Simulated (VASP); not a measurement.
# AlRh (Pm-3m) in VASP: further runs

AlRh is run at these levels: r2SCAN; tasks: single point.

Program: VASP 6.6.1. These are calculated values, not measurements. Logs are shortened: lines on timing, memory, paths and dates and some standing lists are left out, and cuts for length are marked.

### 1 The cell of the first run

The structure is cubic, space group Pm-3m (No. 221). The conventional cell has a = 2.977 Å, b = 2.977 Å, c = 2.977 Å, α = 90.00°, β = 90.00°, γ = 90.00°. Al (site symmetry m-3m) has 8 Rh at 2.58 Å and 6 Al at 2.98 Å within 3.4 Å. Within 3.4 Å of Rh (site symmetry m-3m) lie 8 Al at 2.58 Å and 6 Rh at 2.98 Å.

### 2 Single point, r2SCAN

File POSCAR:

```
AlRh
1.0
    2.9773220000      0.0000000000      0.0000000000
    0.0000000000      2.9773220000      0.0000000000
    0.0000000000      0.0000000000      2.9773220000
Al Rh
1 1
Direct
    0.0000000000      0.0000000000      0.0000000000
    0.5000000000      0.5000000000      0.5000000000
```

File INCAR.step1:

```
PREC = Accurate
ENCUT = 550
ISMEAR = -1
SIGMA = 0.1
LREAL = F
LASPH = T
NELM = 120
NBANDS = 16
GGA = PE
ALGO = Normal
EDIFF = 1E-5
LWAVE = T
LCHARG = F
GGA_COMPAT = F
```

File INCAR.step2:

```
PREC = Accurate
ENCUT = 550
EDIFF = 1E-6
ISMEAR = -1
SIGMA = 0.1
LREAL = F
LASPH = T
NELM = 120
ALGO = Normal
ISIF = 2
LWAVE = F
LCHARG = F
METAGGA = R2SCAN
LMIXTAU = T
NBANDS = 16
ISTART = 1
GGA_COMPAT = F
```

File KPOINTS:

```
regular mesh
0
Gamma
  6 6 6
```

Potentials or basis: VASP PAW PBE potentials, release 64 (Al, Rh_pv).

On the command line:

```sh
> cat potpaw_PBE.64/Al/POTCAR potpaw_PBE.64/Rh_pv/POTCAR > POTCAR
> cp INCAR.step1 INCAR
> mpirun -np 1 vasp_std > vasp.out
> cp INCAR.step2 INCAR
> mpirun -np 1 vasp_std > vasp.out
```

OUTCAR:

```text
PREC = Accurate
   ENCUT = 550
   EDIFF = 1E-6
   ISMEAR = -1
   LREAL = F
   LASPH = T
   NELM = 120
   ISIF = 2
   METAGGA = R2SCAN
   ISTART = 1

 ion  position               nearest neighbor table
   1  0.000  0.000  0.000-   2 2.58   2 2.58   2 2.58   2 2.58   2 2.58   2 2.58   2 2.58   2 2.58

   2  0.500  0.500  0.500-   1 2.58   1 2.58   1 2.58   1 2.58   1 2.58   1 2.58   1 2.58   1 2.58

  LATTYP: Found a simple cubic cell.
 ALAT       =     2.9773220000

  Lattice vectors:

 A1 = (   2.9773220000,   0.0000000000,   0.0000000000)
 A2 = (   0.0000000000,   2.9773220000,   0.0000000000)
 A3 = (   0.0000000000,   0.0000000000,   2.9773220000)

Analysis of symmetry for initial positions (statically):
=====================================================================
 Subroutine PRICEL returns:
 Original cell was already a primitive cell.

 Routine SETGRP: Setting up the symmetry group for a
 simple cubic supercell.

 Subroutine GETGRP returns: Found 48 space group operations
 (whereof 48 operations were pure point group operations)
 out of a pool of 48 trial point group operations.

The static configuration has the point symmetry O_h .

Analysis of symmetry for dynamics (positions and initial velocities):
=====================================================================
 Subroutine PRICEL returns:
 Original cell was already a primitive cell.

 Routine SETGRP: Setting up the symmetry group for a
 simple cubic supercell.

 Subroutine GETGRP returns: Found 48 space group operations
 (whereof 48 operations were pure point group operations)
 out of a pool of 48 trial point group operations.

The dynamic configuration has the point symmetry O_h .

 Subroutine INISYM returns: Found 48 space group operations
 (whereof 48 operations are pure point group operations),
 and found     1 'primitive' translations

----------------------------------------------------------------------------------------

                                     Primitive cell

  volume of cell :      26.3923

  direct lattice vectors                    reciprocal lattice vectors
     2.977322000  0.000000000  0.000000000     0.335872304  0.000000000  0.000000000
     0.000000000  2.977322000  0.000000000     0.000000000  0.335872304  0.000000000
     0.000000000  0.000000000  2.977322000     0.000000000  0.000000000  0.335872304

  length of vectors
     2.977322000  2.977322000  2.977322000     0.335872304  0.335872304  0.335872304

  position of ions in fractional coordinates (direct lattice)
     0.000000000  0.000000000  0.000000000
[... 74 lines left out ...]
   LREAL  =      F    real-space projection
   EDIFFG = 0.1E-04   stopping-criterion for IOM
   NSW    =      0    number of steps for IOM
   IBRION =     -1    ionic relax: 0-MD 1-quasi-New 2-CG
   NFREE  =      0    steps in history (QN), initial steepest desc. (CG)
   ISIF   =      2    stress and relaxation
   ISYM   =      2    0-nonsym 1-usesym 2-fastsym
   POTIM  = 0.5000    time-step for ionic-motion
   TEBEG  =    0.0;   TEEND  =   0.0 temperature during run
   PSTRESS=    0.0 pullay stress
   NELECT =      18.0000    total number of electrons
   NUPDOWN=      -1.0000    fix difference up-down
   EMIN   =  10.00;   EMAX   =-10.00  energy-range for DOS
   EFERMI =   0.00;   METHOD = LEGACY
   ISMEAR =    -1;   SIGMA  =   0.10  broadening in eV -4-tet -1-fermi 0-gaus
   EFERMI_NEDOS =   21; number of points for ismear=-14 and -15
   IALGO  =     38    algorithm
   IMIX   =      4    mixing-type and parameters
     AMIX     =   0.40;   BMIX     =  1.00
     AMIX_MAG =   1.60;   BMIX_MAG =  1.00
  volume/ion in A,a.u.               =      13.20        89.05
  Fermi-wavevector in a.u.,A,eV,Ry     =   1.441031  2.723153 28.253438  2.076569
  Thomas-Fermi vector in A             =   2.559708
   LORBIT       =      0    0 simple, 1 ext, 2 COOP (PROOUT), +10 PAW based schemes
   METAGGA = R2SCAN    functional components
   LHFCALC =     F    Hartree Fock is set to
   AEXX    =    0.0000 exact exchange contribution
   IVDW    =     0    specifies the selected vdW correction
   LEPSILON=     F    determine dielectric tensor
   LRPA    =     F    only Hartree local field effects (RPA)
 non-spin polarized calculation
  energy-cutoff  :      550.00
  volume of cell :       26.39
 maximum number of plane-waves:       804
 NGX is ok and might be reduce to    24
   NGX = 11   NGY = 11   NGZ = 11

 number of electron      17.9999996 magnetization

 Free energy of the ion-electron system (eV)
  ---------------------------------------------------
  ext. energy  EPLUGINS =         0.00000000
  ---------------------------------------------------
  free energy    TOTEN  =       -33.22716253 eV

  energy without entropy =      -33.20810452  energy(sigma->0) =      -33.21763352

 E-fermi :  11.6411     XC(G=0): -13.6888

 val. band max:       11.6064720925   @ k =   0.5000   0.3333   0.0000
 cond. band min:      11.9013452934   @ k =   0.5000   0.1667   0.0000
 fundamental gap:      0.2948732009
 Fermi energy:        11.6410531905

 k-point     1 :       0.0000    0.0000    0.0000
  band No.  band energies     occupation
      1     -36.6339      2.00000
      2     -36.6339      2.00000
      3     -36.6339      2.00000
      4       0.1720      2.00000
      5       6.4014      2.00000
      6       6.4014      2.00000
[... 357 lines left out ...]
      3     -36.7607      2.00000
      4       5.3244      2.00000
      5       5.3244      2.00000
      6       5.3244      2.00000
[... 8 lines left out ...]
     15      18.6162      0.00000
     16      22.4299      0.00000

------------------------ aborting loop because EDIFF is reached ----------------------------------------

  FORCE on cell =-STRESS in cart. coord.  units (eV):
  Direction    XX          YY          ZZ          XY          YZ          ZX
  --------------------------------------------------------------------------------------
  -------------------------------------------------------------------------------------
  Total        0.0747021      0.0747021      0.0747021      0.0000000      0.0000000      0.0000000
  in kB        4.5348792      4.5348792      4.5348792      0.0000000      0.0000000      0.0000000
  external PRESSURE =       4.5348792 kB  Pullay stress =       0.0000000 kB

 VOLUME and BASIS-vectors are now :
 -----------------------------------------------------------------------------
  energy-cutoff  :      550.00
  volume of cell :       26.39
      direct lattice vectors                 reciprocal lattice vectors
     2.977322000  0.000000000  0.000000000     0.335872304  0.000000000  0.000000000
     0.000000000  2.977322000  0.000000000     0.000000000  0.335872304  0.000000000
     0.000000000  0.000000000  2.977322000     0.000000000  0.000000000  0.335872304

 POSITION                                       TOTAL-FORCE (eV/Angst)
 -----------------------------------------------------------------------------------
      0.00000      0.00000      0.00000         0.000000      0.000000      0.000000
      1.48866      1.48866      1.48866         0.000000      0.000000      0.000000
 -----------------------------------------------------------------------------------
    total drift:                                0.000000     -0.000000     -0.000000

  FREE ENERGIE OF THE ION-ELECTRON SYSTEM (eV)
  ---------------------------------------------------
  free  energy   TOTEN  =       -33.2271625260 eV

  energy  without entropy=      -33.2081045205  energy(sigma->0) =      -33.21763352
```

OUTCAR.step1:

```text
PREC = Accurate
   ENCUT = 550
   ISMEAR = -1
   LREAL = F
   LASPH = T
   NELM = 120
[... 593 lines left out ...]
 -----------------------------------------------------------------------------------
      0.00000      0.00000      0.00000         0.000000      0.000000      0.000000
      1.48866      1.48866      1.48866         0.000000      0.000000      0.000000
 -----------------------------------------------------------------------------------
    total drift:                                0.000000     -0.000000     -0.000000

  FREE ENERGIE OF THE ION-ELECTRON SYSTEM (eV)
  ---------------------------------------------------
  free  energy   TOTEN  =       -13.1556052135 eV

  energy  without entropy=      -13.1359356402  energy(sigma->0) =      -13.14577043
```

Wall time 39 s (1 thread of Intel Xeon 8259CL, shared host); peak memory 0.15 GiB.

What came out:

| Quantity | Value |
| --- | --- |
| Free energy | -33.2272 eV |
| Pressure | 0.5 GPa |
| Band gap on the k mesh | zero (bands 9 and 10 overlap by 2.85 eV) |

Caveat: the PAW data sets were made with another functional, which shifts forces and pressure a little.

### 3 Single point, r2SCAN

POSCAR is that of step 2.

File INCAR.step1:

```
SYSTEM = AlRh
PREC     = Accurate       ! precision mode
ENCUT    = 550            ! plane-wave cutoff, eV
ISMEAR   = -1             ! smearing method
SIGMA    = 0.1            ! smearing width, eV
LREAL    = .FALSE.        ! projectors in reciprocal space
LASPH    = .TRUE.         ! aspherical terms in the spheres
NELM     = 120            ! most SCF steps
NBANDS   = 16             ! bands
GGA      = PE             ! functional
ALGO     = Normal         ! electronic algorithm
EDIFF    = 1E-5           ! SCF threshold, eV
LWAVE    = .TRUE.         ! write WAVECAR
LCHARG   = .FALSE.        ! write CHGCAR
GGA_COMPAT= .FALSE.
```

File INCAR.step2:

```
SYSTEM = AlRh
PREC     = Accurate       ! precision mode
ENCUT    = 550            ! plane-wave cutoff, eV
EDIFF    = 1E-6           ! SCF threshold, eV
ISMEAR   = -1             ! smearing method
SIGMA    = 0.1            ! smearing width, eV
LREAL    = .FALSE.        ! projectors in reciprocal space
LASPH    = .TRUE.         ! aspherical terms in the spheres
NELM     = 120            ! most SCF steps
ALGO     = Normal         ! electronic algorithm
ISIF     = 2              ! what is computed and relaxed
LWAVE    = .FALSE.        ! write WAVECAR
LCHARG   = .TRUE.         ! write CHGCAR
METAGGA  = R2SCAN         ! meta-GGA
LMIXTAU  = .TRUE.       
LELF     = .TRUE.         ! ELF
LVHAR    = .TRUE.       
NBANDS   = 16             ! bands
ISTART   = 1            
GGA_COMPAT= .FALSE.
```

File KPOINTS:

```
Automatic mesh
0
G
  8 8 8
  0 0 0
```

Potentials or basis: VASP PAW PBE potentials, release 64 (Al, Rh_pv).

On the command line:

```sh
> cat potpaw_PBE.64/Al/POTCAR potpaw_PBE.64/Rh_pv/POTCAR > POTCAR
> cp INCAR.step1 INCAR
> mpirun -np 1 vasp_std > vasp.out
> cp INCAR.step2 INCAR
> mpirun -np 1 vasp_std > vasp.out
```

Wall time 51 s (1 thread of Intel Xeon 8259CL, shared host); peak memory 0.15 GiB.

It converged, with:

```
Free energy            : -33.2229 eV
Pressure               : 0.4 GPa
Band gap on the k mesh : zero (bands 9 and 10 overlap by 2.86 eV)
```

Levels at points of the mesh, in eV from the Fermi level:
```csv
k point,band 6,band 7,band 8,band 9,band 10,band 11,band 12,band 13
"(0.00, 0.00, 0.00)",-5.23,-1.88,-1.88,-1.88,5.38,5.38,5.38,9.92
"(0.50, 0.00, 0.00)",-4.47,-3.45,-3.45,-1.67,0.32,6.85,10.45,10.45
"(0.50, 0.50, 0.00)",-3.09,-3.09,-2.77,-2.77,-0.55,3.66,4.75,10.61
"(0.50, 0.50, 0.50)",-6.30,-0.47,-0.47,2.31,2.93,2.93,2.93,6.99
```

Caveat: the PAW data sets were made with another functional, which shifts forces and pressure a little.

### 4 Single point, r2SCAN

POSCAR is that of step 3.

File INCAR.step1:

```
SYSTEM = AlRh
ALGO = Normal ; EDIFF = 1E-5
ENCUT = 550 ; GGA = PE
GGA_COMPAT = .FALSE. ; ISMEAR = -1
LASPH = .TRUE. ; LCHARG = .FALSE.
LREAL = .FALSE. ; LWAVE = .TRUE.
NBANDS = 16 ; NELM = 120
PREC = Accurate ; SIGMA = 0.1
```

File INCAR.step2:

```
SYSTEM = AlRh
ALGO = Normal ; EDIFF = 1E-6
ENCUT = 550 ; GGA_COMPAT = .FALSE.
ISIF = 2 ; ISMEAR = -1
ISTART = 1 ; LASPH = .TRUE.
LCHARG = .FALSE. ; LMIXTAU = .TRUE.
LREAL = .FALSE. ; LWAVE = .FALSE.
METAGGA = R2SCAN ; NBANDS = 16
NELM = 120 ; PREC = Accurate
SIGMA = 0.1
```

File KPOINTS:

```
k-points
0
G
  9 9 9
  0 0 0
```

On the command line:

```sh
> cat potpaw_PBE.64/Al/POTCAR potpaw_PBE.64/Rh_pv/POTCAR > POTCAR
> cp INCAR.step1 INCAR
> mpirun -np 1 vasp_std > vasp.out
> cp INCAR.step2 INCAR
> mpirun -np 1 vasp_std > vasp.out
```

Run time: 81 s. Hardware: 1 thread of Intel Xeon 8259CL, shared host; peak memory 0.15 GiB.

It converged, with:

| Quantity | Value |
| --- | --- |
| Free energy | -33.2324 eV |
| Pressure | 0.1 GPa |
| Band gap on the k mesh | zero (bands 9 and 10 overlap by 2.07 eV) |

Levels at points of the mesh, in eV from the Fermi level:
```csv
k point,band 5,band 6,band 7,band 8,band 9,band 10,band 11,band 12,band 13,band 14
"(0.00, 0.00, 0.00)",-5.16,-5.16,-1.82,-1.82,-1.82,5.46,5.46,5.46,9.99,9.99
```

Caveat: the PAW data sets were made with another functional, which shifts forces and pressure a little.

### 5 Summary

| k mesh | gap on the mesh (eV) | pressure (GPa) |
| --- | --- | --- |
| 6 × 6 × 6 | none | 0.5 |
| 8 × 8 × 8 | none | 0.4 |
| 9 × 9 × 9 | none | 0.1 |

Alike in all rows: task single point; level r2SCAN; potentials or basis VASP PAW PBE potentials, release 64 (Al, Rh_pv); no spin polarisation; cell as given; cutoff (eV) 550; smearing fermi-dirac 0.1 eV.

Caveats: the PAW data sets were made with another functional, which shifts forces and pressure a little.

Total energies depend on the potentials used, so only differences within one code and one set of settings carry meaning.

The gap in the log of VASP goes by the Fermi energy; the results here count the filled bands.